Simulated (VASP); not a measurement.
# BaF2 (Frankdicksonite): what each functional gives for the gap

How does the band gap of BaF2 (Frankdicksonite) depend on the functional? The starting structure is a measured crystal structure from the Crystallography Open Database. Cell and atoms stay as given. Meshes and data sets differ where the inputs say so.

Calculated with VASP 6.6.1; Kohn-Sham DFT with plane waves and PAW; 9 levels of theory, named at each step.

## (1) Starting point

Symmetry: Fm-3m, No. 225, cubic system. Conventional cell: a = 6.200 Å, b = 6.200 Å, c = 6.200 Å, α = 90.00°, β = 90.00°, γ = 90.00°. Nearest to Ba lie 8 F at 2.68 Å. Nearest to F lie 4 Ba at 2.68 Å. Farther neighbours and most contacts between anions are not listed.

## (2) Bands with LDA

LDA, the lowest rung, knows the local density alone.

INCAR reads:

```
SYSTEM = BaF2
PREC = Accurate
ENCUT = 460
EDIFF = 1E-06
NELM = 100
ISMEAR = 0
SIGMA = 0.03
LREAL = .FALSE.
ALGO = Normal
GGA = CA
NBANDS = 25
LORBIT = 11
LWAVE = .FALSE.
LCHARG = .FALSE.
KPAR = 4
LASPH = .TRUE.
```

POSCAR reads:

```
BaF2
1.0
    0.0000000000      3.1000500000      3.1000500000
    3.1000500000      0.0000000000      3.1000500000
    3.1000500000      3.1000500000      0.0000000000
Ba F
1 2
Direct
    0.0000000000      0.0000000000      0.0000000000
    0.7500000000      0.7500000000      0.7500000000
    0.2500000000      0.2500000000      0.2500000000
```

KPOINTS reads:

```
Automatic mesh
0
Gamma
6 6 6
0 0 0
```

KPOINTS_OPT reads:

```
Line mode
10
Line-mode
Reciprocal
  0.00000000   0.00000000   0.00000000 GAMMA
  0.50000000   0.00000000   0.50000000 X

  0.50000000   0.00000000   0.50000000 X
  0.50000000   0.25000000   0.75000000 W

  0.50000000   0.25000000   0.75000000 W
  0.37500000   0.37500000   0.75000000 K

  0.37500000   0.37500000   0.75000000 K
  0.00000000   0.00000000   0.00000000 GAMMA

  0.00000000   0.00000000   0.00000000 GAMMA
  0.50000000   0.50000000   0.50000000 L

  0.50000000   0.50000000   0.50000000 L
  0.62500000   0.25000000   0.62500000 U

  0.62500000   0.25000000   0.62500000 U
  0.50000000   0.25000000   0.75000000 W

  0.50000000   0.25000000   0.75000000 W
  0.50000000   0.50000000   0.50000000 L

  0.50000000   0.50000000   0.50000000 L
  0.37500000   0.37500000   0.75000000 K

  0.62500000   0.25000000   0.62500000 U
  0.50000000   0.00000000   0.50000000 X
```

Potentials, in the order of the species: Ba_sv and F (LDA family, release 64).

Launch:

```sh
mpirun -np 4 vasp_std
```

Output:

```text
[banner, memory and clock lines left out]
running    4 mpi-ranks, on    1 nodes
 distrk:  each k-point on    1 cores,    4 groups
 distr:  one band on    1 cores,    1 groups

 POSCAR found type information on POSCAR BaF
 POSCAR found :  2 types and       3 ions
 LDA part: xc-table for (Slater(with rela. corr.)+CA(PZ))
 , standard interpolation
 POSCAR, INCAR and KPOINTS ok, starting setup
 FFT: planning ... GRIDC
 FFT: planning ... GRID_SOFT
 FFT: planning ... GRID
 WAVECAR not read
 entering main loop
       N       E                     dE             d eps       ncg     rms          rms(c)
DAV:   1     0.121230632051E+03    0.12123E+03   -0.11921E+04   800   0.822E+02
DAV:   2    -0.143884263956E+02   -0.13562E+03   -0.12862E+03  1000   0.208E+02
DAV:   3    -0.202484132004E+02   -0.58600E+01   -0.58292E+01  1012   0.397E+01
DAV:   4    -0.203259160082E+02   -0.77503E-01   -0.77480E-01   934   0.433E+00
DAV:   5    -0.203273747339E+02   -0.14587E-02   -0.14586E-02  1010   0.497E-01    0.821E+00
DAV:   6    -0.187015614992E+02    0.16258E+01   -0.53293E+00   856   0.149E+01    0.428E+00
DAV:   7    -0.186358053074E+02    0.65756E-01   -0.17230E-01   899   0.248E+00    0.220E+00
DAV:   8    -0.186006232687E+02    0.35182E-01   -0.50558E-02   973   0.166E+00    0.230E-01
DAV:   9    -0.186019230759E+02   -0.12998E-02   -0.31342E-03   944   0.297E-01    0.122E-01
DAV:  10    -0.186028984950E+02   -0.97542E-03   -0.64179E-04   870   0.153E-01    0.305E-02
DAV:  11    -0.186028856671E+02    0.12828E-04   -0.27865E-05   969   0.371E-02    0.143E-02
DAV:  12    -0.186028902344E+02   -0.45672E-05   -0.58637E-06   901   0.151E-02    0.202E-03
DAV:  13    -0.186028902197E+02    0.14671E-07   -0.58997E-07   908   0.404E-03
   1 F= -.18602890E+02 E0= -.18602890E+02  d E =-.104589E-26
 Start KPOINTS_OPT (optional k-point list driver)
k-point batch [1-16\100]
       N       E                     dE             ncg
DAV:   1    -0.165563103575E+04   -0.10371E+05      800
DAV:   2    -0.366391514757E+04   -0.20083E+04     1012
DAV:   3    -0.374866960453E+04   -0.84754E+02     1012
DAV:   4    -0.374971461789E+04   -0.10450E+01     1020
DAV:   5    -0.374973185596E+04   -0.17238E-01      972
DAV:   6    -0.374973216128E+04   -0.30533E-03     1039
DAV:   7    -0.374973216738E+04   -0.60957E-05      945
DAV:   8    -0.374973216750E+04   -0.12460E-06      807
[...]
k-point batch [97-100\100]
       N       E                     dE             ncg
DAV:   1     0.835420848258E+04   -0.33947E+04      200
DAV:   2     0.785156643945E+04   -0.50264E+03      244
DAV:   3     0.782940937768E+04   -0.22157E+02      256
DAV:   4     0.782914996191E+04   -0.25942E+00      232
DAV:   5     0.782914636664E+04   -0.35953E-02      272
DAV:   6     0.782914630865E+04   -0.57992E-04      224
DAV:   7     0.782914630760E+04   -0.10491E-05      256
DAV:   8     0.782914630758E+04   -0.17234E-07      152
```

The job ended after 21 s (4 MPI ranks of Intel Xeon Platinum 8488C (Sapphire Rapids), shared host; peak memory 0.69 GiB; 81 s of CPU time).

The logs omit lines about the potential files and the build; timing stands in the text.

From OUTCAR (step 2):

```text
ion  position               nearest neighbor table
   1  0.000  0.000  0.000-   2 2.68   2 2.68   2 2.68   3 2.68   3 2.68   3 2.68   2 2.68   3 2.68

  LATTYP: Found a face centered cubic cell.
 ALAT       =     6.2001000000

 Subroutine GETGRP returns: Found 48 space group operations
 (whereof 48 operations were pure point group operations)

The static configuration has the point symmetry O_h .

 Found     16 irreducible k-points:

   k-points           NKPTS =     16   k-points in BZ     NKDIM =     16   number of bands    NBANDS=     25

   dimension x,y,z NGX =    32 NGY =   32 NGZ =   32
   dimension x,y,z NGXF=    64 NGYF=   64 NGZF=   64

   ENCUT  =  460.0 eV  33.81 Ry    5.81 a.u.   7.67  7.67  7.67*2*pi/ulx,y,z

   NELECT =      24.0000    total number of electrons

 k-points in reciprocal lattice and weights: Automatic mesh
   0.00000000  0.00000000  0.00000000       0.005
   0.16666667  0.00000000  0.00000000       0.037
   0.33333333  0.00000000  0.00000000       0.037
   0.50000000  0.00000000  0.00000000       0.019
   0.16666667  0.16666667  0.00000000       0.028
   0.33333333  0.16666667  0.00000000       0.111
   0.50000000  0.16666667  0.00000000       0.111
  -0.33333333  0.16666667  0.00000000       0.111
  -0.16666667  0.16666667  0.00000000       0.056
[...]
-0.33333333  0.33333333  0.16666667       0.111
  -0.33333333  0.50000000  0.16666667       0.056

 average (electrostatic) potential at core
       1 -36.4616       2 -77.5470       3 -77.5470

 E-fermi :  -2.2600

 k-point     1 :       0.0000    0.0000    0.0000
  band No.  band energies     occupation
    ...
      8      -4.0196      2.00000
      9      -4.0196      2.00000
     10      -2.5540      2.00000
     11      -2.5540      2.00000
     12      -2.5540      2.00000
     13       3.9238      0.00000
     14       6.6070      0.00000
     15       6.6070      0.00000
     16       8.8548      0.00000
     17       8.8548      0.00000
    ...

 k-point     2 :       0.1667    0.0000    0.0000
  band No.  band energies     occupation
    ...
      8      -3.9027      2.00000
      9      -3.7265      2.00000
     10      -2.7471      2.00000
     11      -2.5907      2.00000
     12      -2.5907      2.00000
     13       4.5308      0.00000
     14       6.5876      0.00000
     15       6.5876      0.00000
     16       8.5360      0.00000
     17       8.8844      0.00000
    ...

 k-point     3 :       0.3333    0.0000    0.0000
  band No.  band energies     occupation
    ...
      8      -3.6914      2.00000
      9      -3.1468      2.00000
     10      -3.0344      2.00000
     11      -2.6367      2.00000
     12      -2.6367      2.00000
     13       5.6689      0.00000
     14       6.5796      0.00000
     15       6.5796      0.00000
     16       7.7970      0.00000
     17       8.9885      0.00000
    ...

  Total       -1.6410819     -1.6410819     -1.6410819      0.0000000      0.0000000     -0.0000000
  in kB      -44.1270353    -44.1270353    -44.1270353      0.0000000      0.0000000     -0.0000000
  external PRESSURE =     -44.1270353 kB  Pullay stress =       0.0000000 kB

  energy-cutoff  :      460.00
  volume of cell :       59.58
      direct lattice vectors                 reciprocal lattice vectors
     0.000000000  3.100050000  3.100050000    -0.161287721  0.161287721  0.161287721
     3.100050000  0.000000000  3.100050000     0.161287721 -0.161287721  0.161287721
     3.100050000  3.100050000  0.000000000     0.161287721  0.161287721 -0.161287721

 POSITION                                       TOTAL-FORCE (eV/Angst)
 -----------------------------------------------------------------------------------
      0.00000      0.00000      0.00000         0.000000     -0.000000     -0.000000
      4.65008      4.65008      4.65008        -0.000000     -0.000000     -0.000000
      1.55002      1.55002      1.55002        -0.000000      0.000000      0.000000
 -----------------------------------------------------------------------------------
    total drift:                               -0.000000     -0.000000      0.000000

  FREE ENERGIE OF THE ION-ELECTRON SYSTEM (eV)
  ---------------------------------------------------
  free  energy   TOTEN  =       -18.6028902197 eV

  energy  without entropy=      -18.6028902197  energy(sigma->0) =      -18.60289022

 total charge
# of ion       s       p       d       tot
------------------------------------------
    1        1.996   5.631   0.237   7.864
    2        1.736   4.338   0.000   6.074
    3        1.736   4.338   0.000   6.074
--------------------------------------------------
tot          5.467  14.307   0.237  20.011

[... 3 further parts left out ...]
```

At this level the cell is under a tension of 4.4 GPa, so at these settings it is away from equilibrium.

LDA gives a least gap of 6.389 eV, and a least direct gap of 6.478 eV.

## (3) Bands with PBE

PBE, the usual starting point, adds the gradient of the density.

INCAR, as its differences from that of step 2:

```diff
@@ -9,3 +9,3 @@
 ALGO = Normal
-GGA = CA
+GGA = PE
 NBANDS = 25
```

POSCAR is that of step 2.

KPOINTS is that of step 2.

KPOINTS_OPT is that of step 2.

PAW data sets: Ba_sv and F (PBE family, release 64).

Launch:

```sh
mpirun -np 4 vasp_std
```

Output:

```text
[banner, memory and clock lines left out]
running    4 mpi-ranks, on    1 nodes
[...]
LDA part: xc-table for (Slater+PW92), standard interpolation
 POSCAR, INCAR and KPOINTS ok, starting setup
[...]
entering main loop
       N       E                     dE             d eps       ncg     rms          rms(c)
DAV:   1     0.125036569365E+03    0.12504E+03   -0.11891E+04   800   0.818E+02
DAV:   2    -0.128432741496E+02   -0.13788E+03   -0.13082E+03   999   0.210E+02
DAV:   3    -0.188016122521E+02   -0.59583E+01   -0.59285E+01   988   0.403E+01
DAV:   4    -0.188721932881E+02   -0.70581E-01   -0.70557E-01   934   0.439E+00
[...]
DAV:  11    -0.171157128244E+02    0.59127E-05   -0.78476E-05  1013   0.602E-02    0.143E-02
DAV:  12    -0.171157368487E+02   -0.24024E-04   -0.27618E-05   865   0.282E-02    0.377E-03
DAV:  13    -0.171157371242E+02   -0.27550E-06   -0.44334E-07   873   0.418E-03
   1 F= -.17115737E+02 E0= -.17115737E+02  d E =-.265685E-26
 Start KPOINTS_OPT (optional k-point list driver)
k-point batch [1-16\100]
       N       E                     dE             ncg
DAV:   1    -0.150020115168E+04   -0.10216E+05      800
DAV:   2    -0.355280582918E+04   -0.20526E+04     1012
DAV:   3    -0.363912716584E+04   -0.86321E+02     1021
DAV:   4    -0.364019553968E+04   -0.10684E+01      988
DAV:   5    -0.364020974775E+04   -0.14208E-01     1012
DAV:   6    -0.364020995411E+04   -0.20636E-03      999
DAV:   7    -0.364020995752E+04   -0.34098E-05      945
DAV:   8    -0.364020995758E+04   -0.63995E-07      734
[...]
k-point batch [97-100\100]
       N       E                     dE             ncg
DAV:   1     0.839225118066E+04   -0.33567E+04      200
DAV:   2     0.787933405690E+04   -0.51292E+03      236
DAV:   3     0.785671104825E+04   -0.22623E+02      264
DAV:   4     0.785646733446E+04   -0.24371E+00      240
DAV:   5     0.785646479304E+04   -0.25414E-02      272
DAV:   6     0.785646475879E+04   -0.34250E-04      240
DAV:   7     0.785646475825E+04   -0.53634E-06      256
```

Wall time 23 s (4 MPI ranks); peak memory 0.77 GiB; 86 s of CPU time.

OUTCAR, selected parts (step 3):

```text
  Total        0.4774824      0.4774824      0.4774824      0.0000000      0.0000000      0.0000000
  in kB       12.8390206     12.8390206     12.8390206      0.0000000      0.0000000      0.0000000
  external PRESSURE =      12.8390206 kB  Pullay stress =       0.0000000 kB

 POSITION                                       TOTAL-FORCE (eV/Angst)
 -----------------------------------------------------------------------------------
      0.00000      0.00000      0.00000        -0.000000     -0.000000      0.000000
      4.65008      4.65008      4.65008         0.000000     -0.000000      0.000000
      1.55002      1.55002      1.55002        -0.000000      0.000000     -0.000000
 -----------------------------------------------------------------------------------
    total drift:                               -0.000000     -0.000000      0.000000

  FREE ENERGIE OF THE ION-ELECTRON SYSTEM (eV)
  ---------------------------------------------------
  free  energy   TOTEN  =       -17.1157371242 eV

  energy  without entropy=      -17.1157371242  energy(sigma->0) =      -17.11573712

[... 2 parts as in an earlier step ...]

[... 1 further part left out ...]
[key lines of the parts left out:]
E-fermi :  -1.8662
```

PBE gives a least gap of 6.762 eV, and a least direct gap of 6.842 eV. The least gap is +0.373 eV from that of LDA.

## (4) Bands with r2SCAN

r2SCAN adds the kinetic-energy density, costs more than a GGA and is run with LASPH.

INCAR, as its differences from that of step 3:

```diff
@@ -9,3 +9,4 @@
 ALGO = Normal
-GGA = PE
+METAGGA = R2SCAN
+LASPH = .TRUE.
 NBANDS = 25
@@ -15,2 +16 @@
 KPAR = 4
-LASPH = .TRUE.
```

POSCAR is that of step 3.

KPOINTS is that of step 3.

KPOINTS_OPT is that of step 3.

Launch:

```sh
mpirun -np 4 vasp_std
```

Output:

```text
[banner, memory and clock lines left out]
running    4 mpi-ranks, on    1 nodes
[...]
|                                                                             |
|               ----> ADVICE to this user running VASP <----                  |
|                                                                             |
|     You enforced a specific xc type in the INCAR file but a different       |
|     [... a line on the potential file left out ...]
|     I HOPE YOU KNOW WHAT YOU ARE DOING!                                     |
|                                                                             |

 LDA part: xc-table for (None), standard interpolation
 POSCAR, INCAR and KPOINTS ok, starting setup
[...]
entering main loop
       N       E                     dE             d eps       ncg     rms          rms(c)
DAV:   1     0.941373338205E+02    0.94137E+02   -0.12201E+04   800   0.841E+02
DAV:   2    -0.478849050830E+02   -0.14202E+03   -0.13470E+03   999   0.217E+02
[...]
DAV:  13    -0.450695913851E+02    0.13389E-04   -0.85783E-05   910   0.610E-02    0.107E-02
DAV:  14    -0.450695915000E+02   -0.11490E-06   -0.19829E-06   988   0.639E-03
   1 F= -.45069592E+02 E0= -.45069592E+02  d E =-.118921E-13
 Start KPOINTS_OPT (optional k-point list driver)
k-point batch [1-16\100]
       N       E                     dE             ncg
DAV:   1    -0.172522948242E+04   -0.10441E+05      800
DAV:   2    -0.384547739919E+04   -0.21202E+04     1013
DAV:   3    -0.393093288929E+04   -0.85455E+02      995
DAV:   4    -0.393192714296E+04   -0.99425E+00     1004
DAV:   5    -0.393194009477E+04   -0.12952E-01      965
DAV:   6    -0.393194028244E+04   -0.18767E-03     1030
DAV:   7    -0.393194028558E+04   -0.31397E-05      932
DAV:   8    -0.393194028564E+04   -0.57735E-07      781
[...]
k-point batch [97-100\100]
       N       E                     dE             ncg
DAV:   1     0.833492154892E+04   -0.34140E+04      200
DAV:   2     0.780600852624E+04   -0.52891E+03      236
DAV:   3     0.778371220636E+04   -0.22296E+02      255
DAV:   4     0.778348300559E+04   -0.22920E+00      248
DAV:   5     0.778348070846E+04   -0.22971E-02      272
DAV:   6     0.778348068026E+04   -0.28204E-04      224
DAV:   7     0.778348067984E+04   -0.41283E-06      256
```

Wall time 62 s (4 MPI ranks); peak memory 0.8 GiB.

Parts of OUTCAR (step 4):

```text
  Total       -0.0478298     -0.0478298     -0.0478298     -0.0000000      0.0000000     -0.0000000
  in kB       -1.2860948     -1.2860948     -1.2860948     -0.0000000      0.0000000     -0.0000000
  external PRESSURE =      -1.2860948 kB  Pullay stress =       0.0000000 kB

 POSITION                                       TOTAL-FORCE (eV/Angst)
 -----------------------------------------------------------------------------------
      0.00000      0.00000      0.00000        -0.000000     -0.000000      0.000000
      4.65008      4.65008      4.65008         0.000000      0.000000      0.000000
      1.55002      1.55002      1.55002        -0.000000     -0.000000     -0.000000
 -----------------------------------------------------------------------------------
    total drift:                               -0.000000     -0.000000      0.000000

  FREE ENERGIE OF THE ION-ELECTRON SYSTEM (eV)
  ---------------------------------------------------
  free  energy   TOTEN  =       -45.0695915000 eV

  energy  without entropy=      -45.0695915000  energy(sigma->0) =      -45.06959150

[... 2 parts as in an earlier step ...]

[... 1 further part left out ...]
[key lines of the parts left out:]
E-fermi :  -2.4571
```

r2SCAN gives a least gap of 7.329 eV, and a least direct gap of 7.414 eV. The least gap is +0.940 eV from that of LDA.

(Continued in part 2 of 3.)

[Lines on the potential files, build, host, timing and source positions are cut from VASP's logs without a mark.]

[Logs are printed without paths, hosts, clocks, repeated set-up lines and the standing remarks that a program may print on its own settings, such as how far it seeks lower states.]

[Hosts, paths, dates, database ids (printed as entryN), source tags and the programs' standing remarks are cut or masked in the printed files.]
